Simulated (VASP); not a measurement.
# AgCl (Pm-3m) in VASP: further runs, part 6 of 7

VASP 6.6.1. Earlier steps stand in the parts before.

## 89. Equation of state, PBE, 19.64 Å³/atom

Input file INCAR:

```
SYSTEM = AgCl
  PREC = Low
  ENCUT = 520
  EDIFF = 1E-6
  ISMEAR = 0
  SIGMA = 0.05
  LREAL = .FALSE.
  LASPH = .TRUE.
  NELM = 100
  ALGO = Normal
  ISIF = 2
  LWAVE = .FALSE.
  LCHARG = .FALSE.
  GGA = PE
  ADDGRID = .FALSE.
```

Input file KPOINTS:

```
Automatic mesh
0
G
  7 7 7
  0 0 0
```

Input file POSCAR:

```
AgCl
1.0
    3.3992840324      0.0000000000      0.0000000000
    0.0000000000      3.3992840324      0.0000000000
    0.0000000000      0.0000000000      3.3992840324
Ag Cl
1 1
Direct
    0.0000000000      0.0000000000      0.0000000000
    0.5000000000      0.5000000000      0.5000000000
```

Launch:

```sh
> cat potpaw_PBE.64/Ag/POTCAR potpaw_PBE.64/Cl/POTCAR > POTCAR
> mpirun -np 1 vasp_std > vasp.out
```

It took 3.5 s on 1 thread of AMD EPYC 9R45 (Zen 5), shared host; peak memory 0.08 GiB.

The run converged, but some of its settings lie outside the range that counts as converged, so its numbers aren't taken as properties of the crystal.

What came out:

```yaml
Free_energy: -5.1184 eV
Pressure: 1.3 GPa
Band_gap_on_the_k_mesh: 0.64 eV, indirect (least direct gap 2.18 eV)
```

Caveat: an odd mesh through Γ misses points on the zone boundary, where band edges often lie.

## 90. Equation of state, PBE, 20.85 Å³/atom

INCAR is that of step 89.

KPOINTS is that of step 89.

Input file POSCAR:

```
AgCl
1.0
    3.4679749440      0.0000000000      0.0000000000
    0.0000000000      3.4679749440      0.0000000000
    0.0000000000      0.0000000000      3.4679749440
Ag Cl
1 1
Direct
    0.0000000000      0.0000000000      0.0000000000
    0.5000000000      0.5000000000      0.5000000000
```

Potentials or basis: VASP PAW PBE potentials, release 64 (Ag, Cl).

Launch:

```sh
> cat potpaw_PBE.64/Ag/POTCAR potpaw_PBE.64/Cl/POTCAR > POTCAR
> mpirun -np 1 vasp_std > vasp.out
```

It took 3.5 s on 1 thread of AMD EPYC 9R45 (Zen 5), shared host; peak memory 0.08 GiB.

The run converged, but some of its settings lie outside the range that counts as converged, so its numbers aren't taken as properties of the crystal.

What came out:

* Free energy: -5.1167 eV
* Pressure: -1.5 GPa
* Band gap on the k mesh: 0.62 eV, indirect (least direct gap 1.98 eV)

Caveat: an odd mesh through Γ misses points on the zone boundary, where band edges often lie.

## 91. Equation of state, PBE, 19.64 Å³/atom

Edit INCAR of step 90 so:

```diff
@@ -1,3 +1,3 @@
 SYSTEM = AgCl
-  PREC = Low
+  PREC = Normal
   ENCUT = 520
```

KPOINTS is that of step 90.

Input file POSCAR:

```
AgCl
1.0
    3.3992840324      0.0000000000      0.0000000000
    0.0000000000      3.3992840324      0.0000000000
    0.0000000000      0.0000000000      3.3992840324
Ag Cl
1 1
Direct
    0.0000000000      0.0000000000      0.0000000000
    0.5000000000      0.5000000000      0.5000000000
```

Launch:

```sh
> cat potpaw_PBE.64/Ag/POTCAR potpaw_PBE.64/Cl/POTCAR > POTCAR
> mpirun -np 1 vasp_std > vasp.out
```

Run time: 3.6 s. Hardware: 1 thread of AMD EPYC 9R45 (Zen 5), shared host; peak memory 0.09 GiB.

The run converged, but some of its settings lie outside the range that counts as converged, so its numbers aren't taken as properties of the crystal.

Results:

* Free energy: -5.1173 eV
* Pressure: 1.3 GPa
* Band gap on the k mesh: 0.64 eV, indirect (least direct gap 2.18 eV)

Caveat: an odd mesh through Γ misses points on the zone boundary, where band edges often lie.

## 92. Equation of state, PBE, 20.85 Å³/atom

INCAR is that of step 91.

KPOINTS is that of step 91.

Input file POSCAR:

```
AgCl
1.0
    3.4679749440      0.0000000000      0.0000000000
    0.0000000000      3.4679749440      0.0000000000
    0.0000000000      0.0000000000      3.4679749440
Ag Cl
1 1
Direct
    0.0000000000      0.0000000000      0.0000000000
    0.5000000000      0.5000000000      0.5000000000
```

Launch:

```sh
> cat potpaw_PBE.64/Ag/POTCAR potpaw_PBE.64/Cl/POTCAR > POTCAR
> mpirun -np 1 vasp_std > vasp.out
```

Run time: 3.7 s. Hardware: 1 thread of AMD EPYC 9R45 (Zen 5), shared host; peak memory 0.09 GiB.

The run converged, but some of its settings lie outside the range that counts as converged, so its numbers aren't taken as properties of the crystal.

What came out:

| Quantity | Value |
| --- | --- |
| Free energy | -5.1154 eV |
| Pressure | -1.5 GPa |
| Band gap on the k mesh | 0.62 eV, indirect (least direct gap 1.98 eV) |

Caveat: an odd mesh through Γ misses points on the zone boundary, where band edges often lie.

## 93. Equation of state, PBE, 19.64 Å³/atom

Edit INCAR of step 92 so:

```diff
@@ -1,3 +1,3 @@
 SYSTEM = AgCl
-  PREC = Normal
+  PREC = Accurate
   ENCUT = 520
@@ -6,3 +6,3 @@
   SIGMA = 0.05
-  LREAL = .FALSE.
+  LREAL = Auto
   LASPH = .TRUE.
```

KPOINTS is that of step 92.

Input file POSCAR:

```
AgCl
1.0
    3.3992840324      0.0000000000      0.0000000000
    0.0000000000      3.3992840324      0.0000000000
    0.0000000000      0.0000000000      3.3992840324
Ag Cl
1 1
Direct
    0.0000000000      0.0000000000      0.0000000000
    0.5000000000      0.5000000000      0.5000000000
```

Potentials or basis: VASP PAW PBE potentials, release 64 (Ag, Cl).

Launch:

```sh
> cat potpaw_PBE.64/Ag/POTCAR potpaw_PBE.64/Cl/POTCAR > POTCAR
> mpirun -np 1 vasp_std > vasp.out
```

It took 8.3 s on 1 thread of AMD EPYC 9R45 (Zen 5), shared host; peak memory 0.12 GiB.

These settings aren't checked as converged: the numbers below hold their error.

Results:

| Property | Result |
| --- | --- |
| Free energy | -5.1176 eV |
| Pressure | 1.3 GPa |
| Band gap on the k mesh | 0.64 eV, indirect (least direct gap 2.18 eV) |

Caveat: an odd mesh through Γ misses points on the zone boundary, where band edges often lie.

## 94. Equation of state, PBE, 20.85 Å³/atom

INCAR is that of step 93.

KPOINTS is that of step 93.

Input file POSCAR:

```
AgCl
1.0
    3.4679749440      0.0000000000      0.0000000000
    0.0000000000      3.4679749440      0.0000000000
    0.0000000000      0.0000000000      3.4679749440
Ag Cl
1 1
Direct
    0.0000000000      0.0000000000      0.0000000000
    0.5000000000      0.5000000000      0.5000000000
```

Launch:

```sh
> cat potpaw_PBE.64/Ag/POTCAR potpaw_PBE.64/Cl/POTCAR > POTCAR
> mpirun -np 1 vasp_std > vasp.out
```

Run time: 8.1 s. Hardware: 1 thread of AMD EPYC 9R45 (Zen 5), shared host; peak memory 0.12 GiB.

These settings aren't checked as converged: the numbers below hold their error.

What came out:

- Free energy: -5.1158 eV
- Pressure: -1.5 GPa
- Band gap on the k mesh: 0.62 eV, indirect (least direct gap 1.98 eV)

Caveat: an odd mesh through Γ misses points on the zone boundary, where band edges often lie.

## 95. Equation of state, PBE, 19.64 Å³/atom

Edit INCAR of step 94 so:

```diff
@@ -3,6 +3,6 @@
   ENCUT = 520
-  EDIFF = 1E-6
+  EDIFF = 1E-4
   ISMEAR = 0
   SIGMA = 0.05
-  LREAL = Auto
+  LREAL = .FALSE.
   LASPH = .TRUE.
```

KPOINTS is that of step 94.

Input file POSCAR:

```
AgCl
1.0
    3.3992840324      0.0000000000      0.0000000000
    0.0000000000      3.3992840324      0.0000000000
    0.0000000000      0.0000000000      3.3992840324
Ag Cl
1 1
Direct
    0.0000000000      0.0000000000      0.0000000000
    0.5000000000      0.5000000000      0.5000000000
```

Launch:

```sh
> cat potpaw_PBE.64/Ag/POTCAR potpaw_PBE.64/Cl/POTCAR > POTCAR
> mpirun -np 1 vasp_std > vasp.out
```

Wall time 5.2 s (1 thread of AMD EPYC 9R45 (Zen 5), shared host); peak memory 0.12 GiB.

The run converged, but some of its settings lie outside the range that counts as converged, so its numbers aren't taken as properties of the crystal.

Results:

```yaml
Free_energy: -5.1173 eV
Pressure: 1.3 GPa
Band_gap_on_the_k_mesh: 0.64 eV, indirect (least direct gap 2.18 eV)
```

Caveat: an odd mesh through Γ misses points on the zone boundary, where band edges often lie.

## 96. Equation of state, PBE, 20.85 Å³/atom

INCAR is that of step 95.

KPOINTS is that of step 95.

Input file POSCAR:

```
AgCl
1.0
    3.4679749440      0.0000000000      0.0000000000
    0.0000000000      3.4679749440      0.0000000000
    0.0000000000      0.0000000000      3.4679749440
Ag Cl
1 1
Direct
    0.0000000000      0.0000000000      0.0000000000
    0.5000000000      0.5000000000      0.5000000000
```

Potentials or basis: VASP PAW PBE potentials, release 64 (Ag, Cl).

Launch:

```sh
> cat potpaw_PBE.64/Ag/POTCAR potpaw_PBE.64/Cl/POTCAR > POTCAR
> mpirun -np 1 vasp_std > vasp.out
```

Wall time 5.6 s (1 thread of AMD EPYC 9R45 (Zen 5), shared host); peak memory 0.12 GiB.

These settings aren't checked as converged: the numbers below hold their error.

What came out:

```yaml
Free_energy: -5.1154 eV
Pressure: -1.6 GPa
Band_gap_on_the_k_mesh: 0.62 eV, indirect (least direct gap 1.98 eV)
```

Caveat: an odd mesh through Γ misses points on the zone boundary, where band edges often lie.

## 97. Equation of state, PBE, 19.64 Å³/atom

Edit INCAR of step 96 so:

```diff
@@ -2,4 +2,4 @@
   PREC = Accurate
-  ENCUT = 520
-  EDIFF = 1E-4
+  ENCUT = 460
+  EDIFF = 1E-6
   ISMEAR = 0
```

Input file KPOINTS:

```
Automatic mesh
0
G
  8 8 8
  0 0 0
```

Input file POSCAR:

```
AgCl
1.0
    3.3992840324      0.0000000000      0.0000000000
    0.0000000000      3.3992840324      0.0000000000
    0.0000000000      0.0000000000      3.3992840324
Ag Cl
1 1
Direct
    0.0000000000      0.0000000000      0.0000000000
    0.5000000000      0.5000000000      0.5000000000
```

Launch:

```sh
> cat potpaw_PBE.64/Ag/POTCAR potpaw_PBE.64/Cl/POTCAR > POTCAR
> mpirun -np 1 vasp_std > vasp.out
```

Wall time 6.9 s (1 thread of AMD EPYC 9R45 (Zen 5), shared host); peak memory 0.11 GiB.

The run converged, but some of its settings lie outside the range that counts as converged, so its numbers aren't taken as properties of the crystal.

Results:

```yaml
Free_energy: -5.1177 eV
Pressure: 1.3 GPa
Band_gap_on_the_k_mesh: 0.58 eV, indirect (least direct gap 2.18 eV)
```

## 98. Equation of state, PBE, 20.85 Å³/atom

INCAR is that of step 97.

KPOINTS is that of step 97.

Input file POSCAR:

```
AgCl
1.0
    3.4679749440      0.0000000000      0.0000000000
    0.0000000000      3.4679749440      0.0000000000
    0.0000000000      0.0000000000      3.4679749440
Ag Cl
1 1
Direct
    0.0000000000      0.0000000000      0.0000000000
    0.5000000000      0.5000000000      0.5000000000
```

Launch:

```sh
> cat potpaw_PBE.64/Ag/POTCAR potpaw_PBE.64/Cl/POTCAR > POTCAR
> mpirun -np 1 vasp_std > vasp.out
```

Run time: 7.2 s. Hardware: 1 thread of AMD EPYC 9R45 (Zen 5), shared host; peak memory 0.11 GiB.

The run converged, but some of its settings lie outside the range that counts as converged, so its numbers aren't taken as properties of the crystal.

Results:

```
Free energy            : -5.1158 eV
Pressure               : -1.5 GPa
Band gap on the k mesh : 0.57 eV, indirect (least direct gap 1.98 eV)
```

## 99. Equation of state, PBE, 19.64 Å³/atom

Edit INCAR of step 98 so:

```diff
@@ -2,3 +2,3 @@
   PREC = Accurate
-  ENCUT = 460
+  ENCUT = 650
   EDIFF = 1E-6
```

Input file KPOINTS:

```
Automatic mesh
0
G
  7 7 7
  0 0 0
```

Input file POSCAR:

```
AgCl
1.0
    3.3992840324      0.0000000000      0.0000000000
    0.0000000000      3.3992840324      0.0000000000
    0.0000000000      0.0000000000      3.3992840324
Ag Cl
1 1
Direct
    0.0000000000      0.0000000000      0.0000000000
    0.5000000000      0.5000000000      0.5000000000
```

Potentials or basis: VASP PAW PBE potentials, release 64 (Ag, Cl).

Launch:

```sh
> cat potpaw_PBE.64/Ag/POTCAR potpaw_PBE.64/Cl/POTCAR > POTCAR
> mpirun -np 1 vasp_std > vasp.out
```

Wall time 6.8 s (1 thread of AMD EPYC 9R45 (Zen 5), shared host); peak memory 0.13 GiB.

The run converged, but some of its settings lie outside the range that counts as converged, so its numbers aren't taken as properties of the crystal.

What came out:

```
Free energy            : -5.1171 eV
Pressure               : 1.3 GPa
Band gap on the k mesh : 0.64 eV, indirect (least direct gap 2.18 eV)
```

Caveat: an odd mesh through Γ misses points on the zone boundary, where band edges often lie.

## 100. Equation of state, PBE, 20.85 Å³/atom

INCAR is that of step 99.

KPOINTS is that of step 99.

Input file POSCAR:

```
AgCl
1.0
    3.4679749440      0.0000000000      0.0000000000
    0.0000000000      3.4679749440      0.0000000000
    0.0000000000      0.0000000000      3.4679749440
Ag Cl
1 1
Direct
    0.0000000000      0.0000000000      0.0000000000
    0.5000000000      0.5000000000      0.5000000000
```

Launch:

```sh
> cat potpaw_PBE.64/Ag/POTCAR potpaw_PBE.64/Cl/POTCAR > POTCAR
> mpirun -np 1 vasp_std > vasp.out
```

Wall time 8.3 s (1 thread of AMD EPYC 9R45 (Zen 5), shared host); peak memory 0.14 GiB.

These settings aren't checked as converged: the numbers below hold their error.

Results:

* Free energy: -5.1150 eV
* Pressure: -1.5 GPa
* Band gap on the k mesh: 0.62 eV, indirect (least direct gap 1.98 eV)

Caveat: an odd mesh through Γ misses points on the zone boundary, where band edges often lie.

## 101. Equation of state, PBE, 19.64 Å³/atom

Edit INCAR of step 100 so:

```diff
@@ -2,3 +2,3 @@
   PREC = Accurate
-  ENCUT = 650
+  ENCUT = 520
   EDIFF = 1E-6
```

Input file KPOINTS:

```
Automatic mesh
0
G
  8 8 8
  0 0 0
```

Input file POSCAR:

```
AgCl
1.0
    3.3992840324      0.0000000000      0.0000000000
    0.0000000000      3.3992840324      0.0000000000
    0.0000000000      0.0000000000      3.3992840324
Ag Cl
1 1
Direct
    0.0000000000      0.0000000000      0.0000000000
    0.5000000000      0.5000000000      0.5000000000
```

Launch:

```sh
> cat potpaw_PBE.64/Ag/POTCAR potpaw_PBE.64/Cl/POTCAR > POTCAR
> mpirun -np 1 vasp_std > vasp.out
```

It took 10 s on 1 thread of AMD EPYC 9R45 (Zen 5), shared host; peak memory 0.12 GiB.

These settings aren't checked as converged: the numbers below hold their error.

What came out:

```yaml
Free_energy: -5.1177 eV
Pressure: 1.3 GPa
Band_gap_on_the_k_mesh: 0.58 eV, indirect (least direct gap 2.18 eV)
```

## 102. Equation of state, PBE, 20.85 Å³/atom

INCAR is that of step 101.

KPOINTS is that of step 101.

Input file POSCAR:

```
AgCl
1.0
    3.4679749440      0.0000000000      0.0000000000
    0.0000000000      3.4679749440      0.0000000000
    0.0000000000      0.0000000000      3.4679749440
Ag Cl
1 1
Direct
    0.0000000000      0.0000000000      0.0000000000
    0.5000000000      0.5000000000      0.5000000000
```

Potentials or basis: VASP PAW PBE potentials, release 64 (Ag, Cl).

Launch:

```sh
> cat potpaw_PBE.64/Ag/POTCAR potpaw_PBE.64/Cl/POTCAR > POTCAR
> mpirun -np 1 vasp_std > vasp.out
```

It took 9.7 s on 1 thread of AMD EPYC 9R45 (Zen 5), shared host; peak memory 0.13 GiB.

These settings aren't checked as converged: the numbers below hold their error.

What came out:

```yaml
Free_energy: -5.1158 eV
Pressure: -1.5 GPa
Band_gap_on_the_k_mesh: 0.57 eV, indirect (least direct gap 1.98 eV)
```

(Continued in part 7 of 7.)
